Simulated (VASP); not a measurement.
# Ba2CoWO6: cell size against the level of theory, part 4 of 4

Which functional gives the lattice of Ba2CoWO6 as experiment finds it, and is a dearer one worth its cost? The start is a cell from a database of measured crystal structures.

VASP 6.6.1, plane waves and PAW; the level of theory is named at each step.

Still holding for the runs below: Oxides and halides of Co are often magnetic insulators, and a metal at this level, without U or exact exchange, may be an artefact.

Still holding for the runs below: The cell holds one magnetic atom, so no antiferromagnetic order fits into it. Experiment finds antiferromagnetic order in this phase (below 14 K, arxiv:2408.08680), so this ferromagnetic run describes another state. The k-mesh is coarse for a metal.

So far. Step 5 (Relaxation with r2SCAN + rVV10): It ends at 13.18 Å³/atom, -1.1 % from the start, with 0.02 GPa left. The conventional cell has a = 8.079 Å. Against plain r2SCAN, the dispersion term moves a by -0.3 %. Step 6 (Relaxation with optB86b-vdW): It ends at 13.29 Å³/atom, -0.3 % from the start, with 0.00 GPa left. The conventional cell has a = 8.100 Å.

## 7. Relaxation with PBEsol + D3(BJ)

This step: PBEsol with D3(BJ), spin-polarised from a ferromagnetic start (one magnetic atom a cell); plane waves and PAW (Ba_sv, Co, W, O) (VASP 6.6.1).

A dispersion term adds the long-range attraction that semilocal functionals lack. D3 with Becke-Johnson damping keeps a finite attraction at short range.

INCAR

```
SYSTEM = Ba2CoWO6
PREC = Accurate
ENCUT = 560
EDIFF = 1E-06
NELM = 100
ISMEAR = -1
SIGMA = 0.05
LREAL = .FALSE.
ALGO = Normal
GGA = PS
IVDW = 12
NBANDS = 52
ISPIN = 2
MAGMOM = 0 0 2 0 0 0 0 0 0 0
LASPH = .TRUE.
LMAXMIX = 4
LORBIT = 11
LWAVE = .FALSE.
LCHARG = .FALSE.
KPAR = 8
IBRION = 2
NSW = 60
ISIF = 3
EDIFFG = -0.01
```

POSCAR

```
Ba2CoWO6
1.0
    0.0000000000      4.0539950000      4.0539950000
    4.0539950000      0.0000000000      4.0539950000
    4.0539950000      4.0539950000      0.0000000000
Ba Co W O
2 1 1 6
Direct
    0.2500000000      0.2500000000      0.2500000000
    0.7500000000      0.7500000000      0.7500000000
    0.0000000000      0.0000000000      0.0000000000
    0.5000000000      0.5000000000      0.5000000000
    0.7375000000      0.2625000000      0.2625000000
    0.2625000000      0.7375000000      0.2625000000
    0.2625000000      0.7375000000      0.7375000000
    0.7375000000      0.2625000000      0.7375000000
    0.2625000000      0.2625000000      0.7375000000
    0.7375000000      0.7375000000      0.2625000000
```

KPOINTS

```
Automatic mesh
0
Gamma
5 5 5
0 0 0
```

The projector-augmented-wave data sets are Ba_sv, Co, W and O (PBE family, release 64).

Run with:

```bash
> mpirun -np 8 vasp_std
```

Log:

```text
[... set-up lines as in an earlier step ...]
 entering main loop
       N       E                     dE             d eps       ncg     rms          rms(c)
[... 28 cycles as in an earlier step ...]
   1 F= -.82647047E+02 E0= -.82623050E+02  d E =-.826470E+02  mag=     2.9997
[...]
2 F= -.82802521E+02 E0= -.82780043E+02  d E =-.155474E+00  mag=     2.9999
[...]
3 F= -.82802595E+02 E0= -.82780088E+02  d E =-.155548E+00  mag=     3.0000
[...]
4 F= -.82797343E+02 E0= -.82774819E+02  d E =0.525221E-02  mag=     2.9999
[...]
5 F= -.82804745E+02 E0= -.82782231E+02  d E =-.214957E-02  mag=     2.9999
[...]
reached required accuracy - stopping structural energy minimisation
```

Wall time 2.5 min (8 MPI ranks of Intel Xeon 6975P-C (Granite Rapids), shared host); peak memory 4.4 GiB.

OUTCAR, selected parts (step 7):

```text
 Edisp (eV)   -2.38046

 Edisp (eV)   -2.39293

  Total      -0.00142    -0.00142    -0.00142     0.00000     0.00000    -0.00000
  in kB      -0.01780    -0.01780    -0.01780     0.00000     0.00000    -0.00000
  external pressure =       -0.02 kB  Pullay stress =        0.00 kB

 POSITION                                       TOTAL-FORCE (eV/Angst)
 -----------------------------------------------------------------------------------
      1.99797      1.99797      1.99797         0.000000      0.000000     -0.000000
      5.99392      5.99392      5.99392         0.000000      0.000000     -0.000000
      0.00000      0.00000      0.00000         0.000000      0.000000     -0.000000
      3.99595      3.99595      3.99595         0.000000      0.000000     -0.000000
      2.06052      3.99595      3.99595        -0.000049      0.000000     -0.000000
      3.99595      2.06052      3.99595         0.000000     -0.000049     -0.000000
      5.93137      3.99595      3.99595         0.000049      0.000000     -0.000000
      3.99595      5.93137      3.99595         0.000000      0.000049     -0.000000
      3.99595      3.99595      2.06052         0.000000      0.000000     -0.000049
      3.99595      3.99595      5.93137         0.000000      0.000000      0.000049
 -----------------------------------------------------------------------------------
    total drift:                               -0.000000     -0.000000      0.000000

  FREE ENERGIE OF THE ION-ELECTRON SYSTEM (eV)
  ---------------------------------------------------
  free  energy   TOTEN  =       -82.8047446330 eV

  energy  without entropy=      -82.7597172373  energy(sigma->0) =      -82.78223094

 magnetization (x)
# of ion       s       p       d       tot
------------------------------------------
    1       -0.000  -0.000  -0.005  -0.005
    2       -0.000  -0.000  -0.005  -0.005
    3        0.008   0.009   2.569   2.586
    4        0.013   0.025  -0.057  -0.019
    5        0.007   0.064   0.000   0.072
    6        0.007   0.064   0.000   0.072
    7        0.007   0.064   0.000   0.072
    8        0.007   0.064   0.000   0.072
    9        0.007   0.064   0.000   0.072
   10        0.007   0.064   0.000   0.072
--------------------------------------------------
tot          0.065   0.419   2.502   2.986

[... 2 parts as in an earlier step ...]

[... 2 further parts left out ...]
[key lines of the parts left out:]
E-fermi :   4.9905
```

It ends at 12.76 Å³/atom, -4.2 % from the start, with 0.00 GPa left. The conventional cell has a = 7.992 Å. Against plain PBEsol, the dispersion term moves a by -0.7 %.

## 8. The cells as a table

This step: relaxed cells at several levels; plane waves and PAW (VASP 6.6.1).

No new run; the numbers come from the runs before.

Lengths are those of the conventional cell; cost is the wall time of each run, as given at its step, times its ranks, without the set-up around it. Results by level, by row:

```
          level  volume (Å³/atom)  change from the start (%)  a (Å)  largest site moment (μB)  cost (core minutes)
            LDA             12.65                       -5.1  7.969                      2.55                 21.2
         PBEsol             13.02                       -2.3  8.045                     2.588                 29.1
         r2SCAN             13.31                       -0.1  8.105                     2.691                 44.5
 r2SCAN + rVV10             13.18                       -1.1  8.079                     2.692                  121
    optB86b-vdW             13.29                       -0.3    8.1                     2.587                  109
PBEsol + D3(BJ)             12.76                       -4.2  7.992                     2.586                   20
```

## 9. Summary of results

```yaml
volume_lda: 12.65 Å³/atom
volume_pbesol: 13.02 Å³/atom
volume_r2scan: 13.31 Å³/atom
volume_r2scan_rvv10: 13.18 Å³/atom
volume_optb86b_vdw: 13.29 Å³/atom
volume_pbesol_d3_bj: 12.76 Å³/atom
```

For Ba2CoWO6 the levels give volumes between 12.65 Å³/atom (LDA) and 13.31 Å³/atom (r2SCAN), a spread of 5.2 %, while the cost of the finished runs spans a factor of 6.1. Against the volume of the start, a cell from experiment, r2SCAN comes nearest (-0.1 %) and LDA lies farthest (-5.1 %); thermal expansion is in that cell alone. Within 2 % of it: r2SCAN, r2SCAN + rVV10 and optB86b-vdW. The costs hold the number of ionic steps as well as the price of the functional. Adding rVV10 to r2SCAN changes the volume by -1.0 % (a by -0.3 %). Adding D3(BJ) to PBEsol changes the volume by -2.0 % (a by -0.7 %). Within 0.02 Å all end in space group Fm-3m; the runs can't lower the symmetry of the start. The k-sampling is coarse for a metal, so the Fermi level, moments, pressures and the shape of the cell carry errors. Only the typed magnetic starts were tried, so the magnetic ground state may differ and with it the other results. Only ferromagnetic starts were used, while the crystal orders antiferromagnetically, so what depends on the order belongs to another state. Spin-orbit coupling is left out. Each is a single relaxation on the plane waves of the start cell, so larger changes of volume carry a basis-set error that was not tested here. Zero-point and thermal expansion are not included.

[Lines on the potential files, build, host, timing and source positions are cut from VASP's logs without a mark.]

[Logs are printed without paths, hosts, clocks, repeated set-up lines and the standing remarks that a program may print on its own settings, such as how far it seeks lower states.]

[Hosts, paths, dates, database ids (printed as entryN), source tags and the programs' standing remarks are cut or masked in the printed files.]

[A measured line is paired with the nearest computed mode of its activity, which favours agreement.]

[In band tables of VASP the shares of atoms and orbitals are scaled to a sum of 1 inside the atoms' spheres.]
